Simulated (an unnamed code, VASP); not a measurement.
# SnS in two plane-wave programs, part 2 of 2

Wanted: the spread between two codes on one cell, functional and k mesh. The cell is taken from a series of runs on this material, whose earlier steps may have relaxed, scaled, displaced or heated it; both programs get it as it stands.

VASP 6.6.1 and the unnamed code.

So far: The starting structure; the unnamed code: zone-centre phonons, PBEsol with D3(BJ).

## Step 3: VASP: zone-centre phonons, PBEsol with D3(BJ)

Level of this step: PBEsol with D3(BJ); plane waves and PAW (S, Sn_d) (VASP).

The same cell, functional, mesh and smearing now go to VASP, with its own data sets.

Lines of VASP's logs that name or quote its potential files are left out.

INCAR

```
SYSTEM = SnS
PREC = Accurate
ENCUT = 500
EDIFF = 1E-08
NELM = 120
ISMEAR = 0
SIGMA = 0.02
LREAL = .FALSE.
ALGO = Normal
GGA = PS
IVDW = 12
NBANDS = 49
LORBIT = 11
LWAVE = .FALSE.
LCHARG = .FALSE.
ISIF = 2
IBRION = 6
NFREE = 2
POTIM = 0.015
NSW = 1
LASPH = .TRUE.
GGA_COMPAT = .FALSE.
KPAR = 2
```

POSCAR

```
SnS
1.0
   10.6645645308      0.0000000000      0.0000000000
    0.0000000000      3.8828134855      0.0000000000
    0.0000000000      0.0000000000      3.9382671777
S Sn
4 4
Direct
    0.8577484135      0.2500000000      0.4850608326
    0.6422515865      0.7500000000      0.9850608326
    0.3577484135      0.2500000000      0.0149391674
    0.1422515865      0.7500000000      0.5149391674
    0.1169401261      0.2500000000      0.0474692557
    0.3830598739      0.7500000000      0.5474692557
    0.6169401261      0.2500000000      0.4525307443
    0.8830598739      0.7500000000      0.9525307443
```

KPOINTS

```
Automatic mesh
0
Gamma
4 8 8
0 0 0
```

Potentials, in the order of the species: S and Sn_d (PBE family, release 64).

Run with:

```console
$ mpirun -np 2 vasp_std
```

Numbers of over 12 decimals in the logs are rounded to 6 here.

Log:

```text
[banner, memory and clock lines left out]
running    2 mpi-ranks, on    1 nodes
 distrk:  each k-point on    1 cores,    2 groups
 distr:  one band on    1 cores,    1 groups

 POSCAR found type information on POSCAR S Sn
 POSCAR found :  2 types and       8 ions
|                                                                             |
|               ----> ADVICE to this user running VASP <----                  |
|                                                                             |
|     You enforced a specific xc type in the INCAR file but a different       |
|     [... a line on the potential file left out ...]
|     I HOPE YOU KNOW WHAT YOU ARE DOING!                                     |
|                                                                             |

 LDA part: xc-table for (Slater+PW92), standard interpolation
 POSCAR, INCAR and KPOINTS ok, starting setup
 FFT: planning ... GRIDC
 FFT: planning ... GRID_SOFT
 FFT: planning ... GRID
 WAVECAR not read
 entering main loop
       N       E                     dE             d eps       ncg     rms          rms(c)
DAV:   1     0.912113269918E+03    0.91211E+03   -0.36237E+04  7961   0.227E+03
DAV:   2     0.127157951759E+03   -0.78496E+03   -0.75978E+03  7374   0.649E+02
DAV:   3    -0.268762659583E+02   -0.15403E+03   -0.14666E+03  8621   0.218E+02
DAV:   4    -0.383602171425E+02   -0.11484E+02   -0.11277E+02  8856   0.594E+01
DAV:   5    -0.387825655869E+02   -0.42235E+00   -0.42084E+00  9038   0.118E+01    0.141E+01
DAV:   6    -0.379053573038E+02    0.87721E+00   -0.17477E+00 10297   0.787E+00    0.907E+00
DAV:   7    -0.378885136151E+02    0.16844E-01   -0.90421E-01 10580   0.420E+00    0.147E+00
DAV:   8    -0.378612350368E+02    0.27279E-01   -0.17745E-01 10026   0.268E+00    0.575E-01
DAV:   9    -0.378619547965E+02   -0.71976E-03   -0.14877E-02  8753   0.660E-01    0.171E-01
DAV:  10    -0.378619536791E+02    0.11174E-05   -0.91914E-04 10380   0.187E-01    0.601E-02
DAV:  11    -0.378619763984E+02   -0.22719E-04   -0.14390E-04  9870   0.629E-02    0.270E-02
DAV:  12    -0.378619753865E+02    0.10119E-05   -0.37653E-05 10049   0.345E-02    0.670E-03
DAV:  13    -0.378619750296E+02    0.35689E-06   -0.41395E-06  9746   0.125E-02    0.424E-03
DAV:  14    -0.378619748547E+02    0.17497E-06   -0.48715E-07  9713   0.344E-03    0.260E-03
DAV:  15    -0.378619749585E+02   -0.10387E-06   -0.37757E-07  9384   0.298E-03    0.149E-03
DAV:  16    -0.378619749759E+02   -0.17368E-07   -0.35231E-08  6729   0.129E-03    0.183E-04
DAV:  17    -0.378619749740E+02    0.19500E-08   -0.49776E-09  4998   0.405E-04
   1 F= -.40781459E+02 E0= -.40781414E+02  d E =-.881550E-04
[... from here on, the cycles between the ionic steps are left out ...]
   2 F= -.40780782E+02 E0= -.40780745E+02  d E =-.739240E-04
   6 F= -.40780979E+02 E0= -.40780935E+02  d E =-.880382E-04
   7 F= -.40781035E+02 E0= -.40780991E+02  d E =-.880018E-04
   8 F= -.40780518E+02 E0= -.40780483E+02  d E =-.696081E-04
   9 F= -.40780672E+02 E0= -.40780637E+02  d E =-.697689E-04
  10 F= -.40781198E+02 E0= -.40781154E+02  d E =-.881497E-04
  11 F= -.40781198E+02 E0= -.40781154E+02  d E =-.881498E-04
  12 F= -.40781206E+02 E0= -.40781162E+02  d E =-.873843E-04
 Finite differences progress:
  Degree of freedom:   6/  6
  Displacement:        1/  2
  Total:              11/ 12
 bond charge predicted
       N       E                     dE             d eps       ncg     rms          rms(c)
DAV:   1    -0.378514887472E+02    0.10252E-01   -0.39863E+00 10334   0.756E+00    0.387E-01
DAV:   2    -0.378616098875E+02   -0.10121E-01   -0.10429E-01 12078   0.199E+00    0.113E-01
DAV:   3    -0.378617831843E+02   -0.17330E-03   -0.25127E-03 12341   0.586E-01    0.827E-02
DAV:   4    -0.378617992642E+02   -0.16080E-04   -0.22783E-04 11620   0.110E-01    0.483E-02
DAV:   5    -0.378618011758E+02   -0.19116E-05   -0.27457E-05 11663   0.924E-02    0.102E-02
DAV:   6    -0.378618019181E+02   -0.74225E-06   -0.94415E-06 12974   0.225E-02    0.730E-03
DAV:   7    -0.378618014528E+02    0.46524E-06   -0.11916E-06 13359   0.110E-02    0.350E-03
DAV:   8    -0.378618014364E+02    0.16398E-07   -0.34673E-07 11111   0.786E-03    0.879E-04
DAV:   9    -0.378618014447E+02   -0.82655E-08   -0.32468E-08  7784   0.340E-03
  13 F= -.40781305E+02 E0= -.40781261E+02  d E =-.874206E-04
 Finite differences progress:
  Degree of freedom:   6/  6
  Displacement:        2/  2
  Total:              12/ 12
```

OUTCAR, selected parts (step 3):

```text
ion  position               nearest neighbor table
   1  0.858  0.250  0.485-   7 2.57   8 2.69   8 2.69   8 2.87   8 2.87   5 3.26
   2  0.642  0.750  0.985-   8 2.57   7 2.69   7 2.69   7 2.87   7 2.87   6 3.26
   3  0.358  0.250  0.015-   5 2.57   6 2.69   6 2.69   6 2.87   6 2.87   7 3.26
   4  0.142  0.750  0.515-   6 2.57   5 2.69   5 2.69   5 2.87   5 2.87   8 3.26
   5  0.117  0.250  0.047-   3 2.57   4 2.69   4 2.69   4 2.87   4 2.87   8 3.18   8 3.18   1 3.26

  LATTYP: Found a simple orthorhombic cell.
 ALAT       =     3.8828134855
 B/A-ratio  =     1.0142818326
 C/A-ratio  =     2.7466074718

 Subroutine GETGRP returns: Found  8 space group operations
 (whereof  2 operations were pure point group operations)

The static configuration has the point symmetry S_2 .
 The point group associated with its full space group is D_2h.

 Found     75 irreducible k-points:

   k-points           NKPTS =     75   k-points in BZ     NKDIM =     75   number of bands    NBANDS=     49

   dimension x,y,z NGX =    80 NGY =   28 NGZ =   30
   dimension x,y,z NGXF=   160 NGYF=   56 NGZF=   60

   ENCUT  =  500.0 eV  36.75 Ry    6.06 a.u.  19.44  7.08  7.18*2*pi/ulx,y,z

   NELECT =      80.0000    total number of electrons

 k-points in reciprocal lattice and weights: Automatic mesh
   0.00000000  0.00000000  0.00000000       0.004
   0.25000000  0.00000000  0.00000000       0.008
   0.50000000  0.00000000  0.00000000       0.004
   0.00000000  0.12500000  0.00000000       0.008
   0.25000000  0.12500000  0.00000000       0.016
   0.50000000  0.12500000  0.00000000       0.008
   0.00000000  0.25000000  0.00000000       0.008
   0.25000000  0.25000000  0.00000000       0.016
   0.50000000  0.25000000  0.00000000       0.008
[...]
-----------------------------------------------------------------------------------
    total drift:                               -0.000344      0.000001      0.000012

  FREE ENERGIE OF THE ION-ELECTRON SYSTEM (eV)
  ---------------------------------------------------
  free  energy   TOTEN  =       -40.7813051546 eV

  energy  without entropy=      -40.7812177340  energy(sigma->0) =      -40.78126144

 Eigenvectors and eigenvalues of the dynamical matrix
 ----------------------------------------------------

   1 f  =    8.298145 THz    52.138780 2PiTHz  276.796308 cm-1    34.318353 meV
             X         Y         Z           dx          dy          dz
      9.147513  0.970703  1.910299     0.453815    0.000000    0.011500
      6.849333  2.912110  3.879433     0.453815    0.000000   -0.011500
      3.815231  0.970703  0.058834    -0.453815    0.000000    0.011500
      1.517051  2.912110  2.027968    -0.453815   -0.000000   -0.011500
      1.247116  0.970703  0.186947     0.209559    0.000000    0.002037
      4.085167  2.912110  2.156080     0.209559   -0.000000   -0.002037
      6.579398  0.970703  1.782187    -0.209559   -0.000000    0.002037
      9.417449  2.912110  3.751321    -0.209559    0.000000   -0.002037

   2 f  =    8.062232 THz    50.656499 2PiTHz  268.927122 cm-1    33.342699 meV
             X         Y         Z           dx          dy          dz
      9.147513  0.970703  1.910299     0.464785    0.000000    0.007721
      6.849333  2.912110  3.879433    -0.464785   -0.000000    0.007721
      3.815231  0.970703  0.058834     0.464785    0.000000   -0.007721
      1.517051  2.912110  2.027968    -0.464785   -0.000000   -0.007721
      1.247116  0.970703  0.186947    -0.184052    0.000000   -0.006343
      4.085167  2.912110  2.156080     0.184052   -0.000000   -0.006343
      6.579398  0.970703  1.782187    -0.184052    0.000000    0.006343
      9.417449  2.912110  3.751321     0.184052    0.000000    0.006343

   3 f  =    7.635414 THz    47.974722 2PiTHz  254.689999 cm-1    31.577521 meV
             X         Y         Z           dx          dy          dz
      9.147513  0.970703  1.910299     0.475225    0.000000    0.006590
      6.849333  2.912110  3.879433    -0.475225   -0.000000    0.006590
      3.815231  0.970703  0.058834    -0.475225    0.000000    0.006590
      1.517051  2.912110  2.027968     0.475225   -0.000000    0.006590
      1.247116  0.970703  0.186947     0.155260    0.000000   -0.003483
      4.085167  2.912110  2.156080    -0.155260    0.000000   -0.003483
      6.579398  0.970703  1.782187    -0.155260   -0.000000   -0.003483
      9.417449  2.912110  3.751321     0.155260   -0.000000   -0.003483

   4 f  =    6.719100 THz    42.217348 2PiTHz  224.125039 cm-1    27.787951 meV
             X         Y         Z           dx          dy          dz
      9.147513  0.970703  1.910299    -0.022437    0.000000    0.489475
      6.849333  2.912110  3.879433    -0.022437   -0.000000   -0.489475
      3.815231  0.970703  0.058834     0.022437    0.000000    0.489475
      1.517051  2.912110  2.027968     0.022437   -0.000000   -0.489475
      1.247116  0.970703  0.186947     0.020781   -0.000000    0.097359
      4.085167  2.912110  2.156080     0.020781   -0.000000   -0.097359
      6.579398  0.970703  1.782187    -0.020781    0.000000    0.097359
      9.417449  2.912110  3.751321    -0.020781   -0.000000   -0.097359

   5 f  =    6.657913 THz    41.832900 2PiTHz  222.084069 cm-1    27.534903 meV
             X         Y         Z           dx          dy          dz
      9.147513  0.970703  1.910299     0.000000   -0.485948   -0.000000
      6.849333  2.912110  3.879433    -0.000000    0.485948    0.000000
      3.815231  0.970703  0.058834    -0.000000   -0.485948    0.000000
      1.517051  2.912110  2.027968    -0.000000    0.485948   -0.000000
      1.247116  0.970703  0.186947     0.000000   -0.117704    0.000000
      4.085167  2.912110  2.156080     0.000000    0.117704   -0.000000
      6.579398  0.970703  1.782187    -0.000000   -0.117704   -0.000000
      9.417449  2.912110  3.751321     0.000000    0.117704    0.000000

   6 f  =    6.382027 THz    40.099457 2PiTHz  212.881500 cm-1    26.393930 meV
             X         Y         Z           dx          dy          dz
      9.147513  0.970703  1.910299    -0.042692   -0.000000    0.481315
      6.849333  2.912110  3.879433    -0.042692    0.000000   -0.481315
      3.815231  0.970703  0.058834    -0.042692   -0.000000   -0.481315
      1.517051  2.912110  2.027968    -0.042692    0.000000    0.481315
      1.247116  0.970703  0.186947     0.022198    0.000000   -0.126571
      4.085167  2.912110  2.156080     0.022198    0.000000    0.126571
      6.579398  0.970703  1.782187     0.022198    0.000000    0.126571
      9.417449  2.912110  3.751321     0.022198    0.000000   -0.126571

   7 f  =    5.886730 THz    36.987416 2PiTHz  196.360178 cm-1    24.345548 meV
             X         Y         Z           dx          dy          dz
      9.147513  0.970703  1.910299     0.000000   -0.490969    0.000000
      6.849333  2.912110  3.879433     0.000000    0.490969    0.000000
      3.815231  0.970703  0.058834     0.000000    0.490969   -0.000000
      1.517051  2.912110  2.027968    -0.000000   -0.490969    0.000000
      1.247116  0.970703  0.186947    -0.000000    0.094603    0.000000
      4.085167  2.912110  2.156080    -0.000000   -0.094603    0.000000
      6.579398  0.970703  1.782187     0.000000   -0.094603    0.000000
      9.417449  2.912110  3.751321    -0.000000    0.094603    0.000000

   8 f  =    5.854264 THz    36.783423 2PiTHz  195.277212 cm-1    24.211278 meV
             X         Y         Z           dx          dy          dz
      9.147513  0.970703  1.910299     0.441571   -0.000000    0.047999
      6.849333  2.912110  3.879433     0.441571   -0.000000   -0.047999
      3.815231  0.970703  0.058834     0.441571   -0.000000   -0.047999
      1.517051  2.912110  2.027968     0.441571    0.000000    0.047999
      1.247116  0.970703  0.186947    -0.229492    0.000000   -0.006664
      4.085167  2.912110  2.156080    -0.229492   -0.000000    0.006664
      6.579398  0.970703  1.782187    -0.229492    0.000000    0.006664
      9.417449  2.912110  3.751321    -0.229492    0.000000   -0.006664

   9 f  =    5.293903 THz    33.262572 2PiTHz  176.585591 cm-1    21.893813 meV
             X         Y         Z           dx          dy          dz
      9.147513  0.970703  1.910299    -0.032944   -0.000000   -0.475252
      6.849333  2.912110  3.879433     0.032944    0.000000   -0.475252
      3.815231  0.970703  0.058834    -0.032944   -0.000000    0.475252
      1.517051  2.912110  2.027968     0.032944    0.000000    0.475252
      1.247116  0.970703  0.186947    -0.099168    0.000000   -0.114959
      4.085167  2.912110  2.156080     0.099168   -0.000000   -0.114959
      6.579398  0.970703  1.782187    -0.099168    0.000000    0.114959
      9.417449  2.912110  3.751321     0.099168   -0.000000    0.114959

  10 f  =    4.778936 THz    30.026940 2PiTHz  159.408145 cm-1    19.764082 meV
             X         Y         Z           dx          dy          dz
      9.147513  0.970703  1.910299    -0.000000   -0.461553    0.000000
      6.849333  2.912110  3.879433    -0.000000   -0.461553    0.000000
      3.815231  0.970703  0.058834    -0.000000    0.461553   -0.000000
      1.517051  2.912110  2.027968     0.000000    0.461553   -0.000000
      1.247116  0.970703  0.186947     0.000000   -0.192272   -0.000000
      4.085167  2.912110  2.156080     0.000000   -0.192272    0.000000
      6.579398  0.970703  1.782187    -0.000000    0.192272   -0.000000
      9.417449  2.912110  3.751321     0.000000    0.192272    0.000000

  11 f  =    4.338567 THz    27.260020 2PiTHz  144.719013 cm-1    17.942863 meV
             X         Y         Z           dx          dy          dz
      9.147513  0.970703  1.910299     0.012443    0.000000    0.440342
      6.849333  2.912110  3.879433    -0.012443    0.000000    0.440342
      3.815231  0.970703  0.058834    -0.012443   -0.000000    0.440342
      1.517051  2.912110  2.027968     0.012443    0.000000    0.440342
    [... 144 further lines ...]
      4.085167  2.912110  2.156080     0.000000    0.444499    0.000000
      6.579398  0.970703  1.782187     0.000000    0.444499    0.000000
      9.417449  2.912110  3.751321     0.000000    0.444499    0.000000

 ELASTIC MODULI CONTR FROM IONIC RELAXATION (kBar)
 Direction    XX          YY          ZZ          XY          YZ          ZX
 --------------------------------------------------------------------------------
 XX        -660.4478      5.2604    100.9552      0.0000      0.0000      0.0000
 YY           5.2604    -89.5224   -198.0282     -0.0000      0.0000      0.0000
 ZZ         100.9552   -198.0282   -527.9980     -0.0000      0.0000      0.0000
 XY           0.0000     -0.0000     -0.0000    -11.9783      0.0000     -0.0000
 YZ           0.0000      0.0000      0.0000     -0.0000    -60.8458      0.0000
 ZX           0.0000      0.0000      0.0000     -0.0000      0.0000    -81.4764
 --------------------------------------------------------------------------------

 total charge
# of ion       s       p       d       tot
------------------------------------------
    1        1.353   2.341   0.000   3.694
    2        1.353   2.341   0.000   3.694
    3        1.353   2.341   0.000   3.694
    4        1.353   2.341   0.000   3.694
    5        1.332   0.814  10.044  12.190
    6        1.332   0.814  10.044  12.190
    7        1.332   0.814  10.044  12.190
    8        1.332   0.814  10.044  12.190
--------------------------------------------------
tot         10.737  12.620  40.177  63.534
```

The last energy, forces, stress and levels in OUTCAR belong to the last displaced cell, not to the cell of POSCAR.

Levels, forces or a CONTCAR printed for this step are those of its last displaced cell, not of the structure at rest.

## Step 4: Differences

Known differences besides the potentials themselves: the cutoff is 420 eV in the unnamed code and 500 eV in VASP; the unnamed code makes its cores anew for this functional, VASP keeps those of its PBE data sets; the unnamed code takes the dispersion share of the force constants at frozen C6 weights, VASP differentiates the full forces; VASP uses finite displacements, the unnamed code perturbation theory. Total energies have different zeros and are not compared.

Compared:

```tsv
quantity	unnamed code	VASP	difference
optical mode 1 (cm⁻¹)	23.6	23.6	0.0
optical mode 2 (cm⁻¹)	47.3	46.5	+0.8
optical mode 3 (cm⁻¹)	48.2	48.1	+0.1
optical mode 4 (cm⁻¹)	54.3	53.9	+0.64 %
optical mode 5 (cm⁻¹)	65.4	64.7	+1.09 %
optical mode 6 (cm⁻¹)	78.2	77.6	+0.79 %
optical mode 7 (cm⁻¹)	100.7	100.9	-0.20 %
optical mode 8 (cm⁻¹)	108.0	107.9	+0.02 %
optical mode 9 (cm⁻¹)	108.5	108.6	-0.12 %
optical mode 10 (cm⁻¹)	118.4	118.1	+0.29 %
optical mode 11 (cm⁻¹)	144.3	144.7	-0.30 %
optical mode 12 (cm⁻¹)	159.2	159.4	-0.15 %
optical mode 13 (cm⁻¹)	176.1	176.6	-0.27 %
optical mode 14 (cm⁻¹)	196.0	195.3	+0.36 %
optical mode 15 (cm⁻¹)	196.1	196.4	-0.12 %
optical mode 16 (cm⁻¹)	212.5	212.9	-0.20 %
optical mode 17 (cm⁻¹)	221.9	222.1	-0.08 %
optical mode 18 (cm⁻¹)	223.8	224.1	-0.17 %
optical mode 19 (cm⁻¹)	254.8	254.7	+0.06 %
optical mode 20 (cm⁻¹)	268.9	268.9	+0.00 %
optical mode 21 (cm⁻¹)	276.3	276.8	-0.18 %
```

Modes are paired by rising frequency, not by their patterns, so a pair may set unlike modes beside each other; they are those without the splitting of longitudinal modes.

## Step 5: Outcome

| Item | Value |
| --- | --- |
| r.m.s. difference of the optical zone-centre modes, each program's sorted by frequency (zone-centre phonons, PBEsol with D3(BJ)) | 0.41 cm⁻¹ |
| difference in optical mode 5 (zone-centre phonons, PBEsol with D3(BJ)) | +1.1 % |

The r.m.s. difference of the optical zone-centre modes, each program's sorted by frequency is 0.41 cm⁻¹ (zone-centre phonons, PBEsol with D3(BJ)). Among the rows given in per cent, the largest difference of the zone-centre phonons, PBEsol with D3(BJ) pair is in optical mode 5, +1.1 %. How closely two codes agree says nothing of how well the functional describes the real material.

[Lines on the potential files, build, host, timing and source positions are cut from VASP's logs without a mark.]

[Logs are printed without paths, hosts, clocks, repeated set-up lines and the standing remarks that a program may print on its own settings, such as how far it seeks lower states.]

[Hosts, paths, dates, database ids (printed as entryN), source tags and the programs' standing remarks are cut or masked in the printed files.]

[VASP runs that did not converge can be left out without a line of their own.]
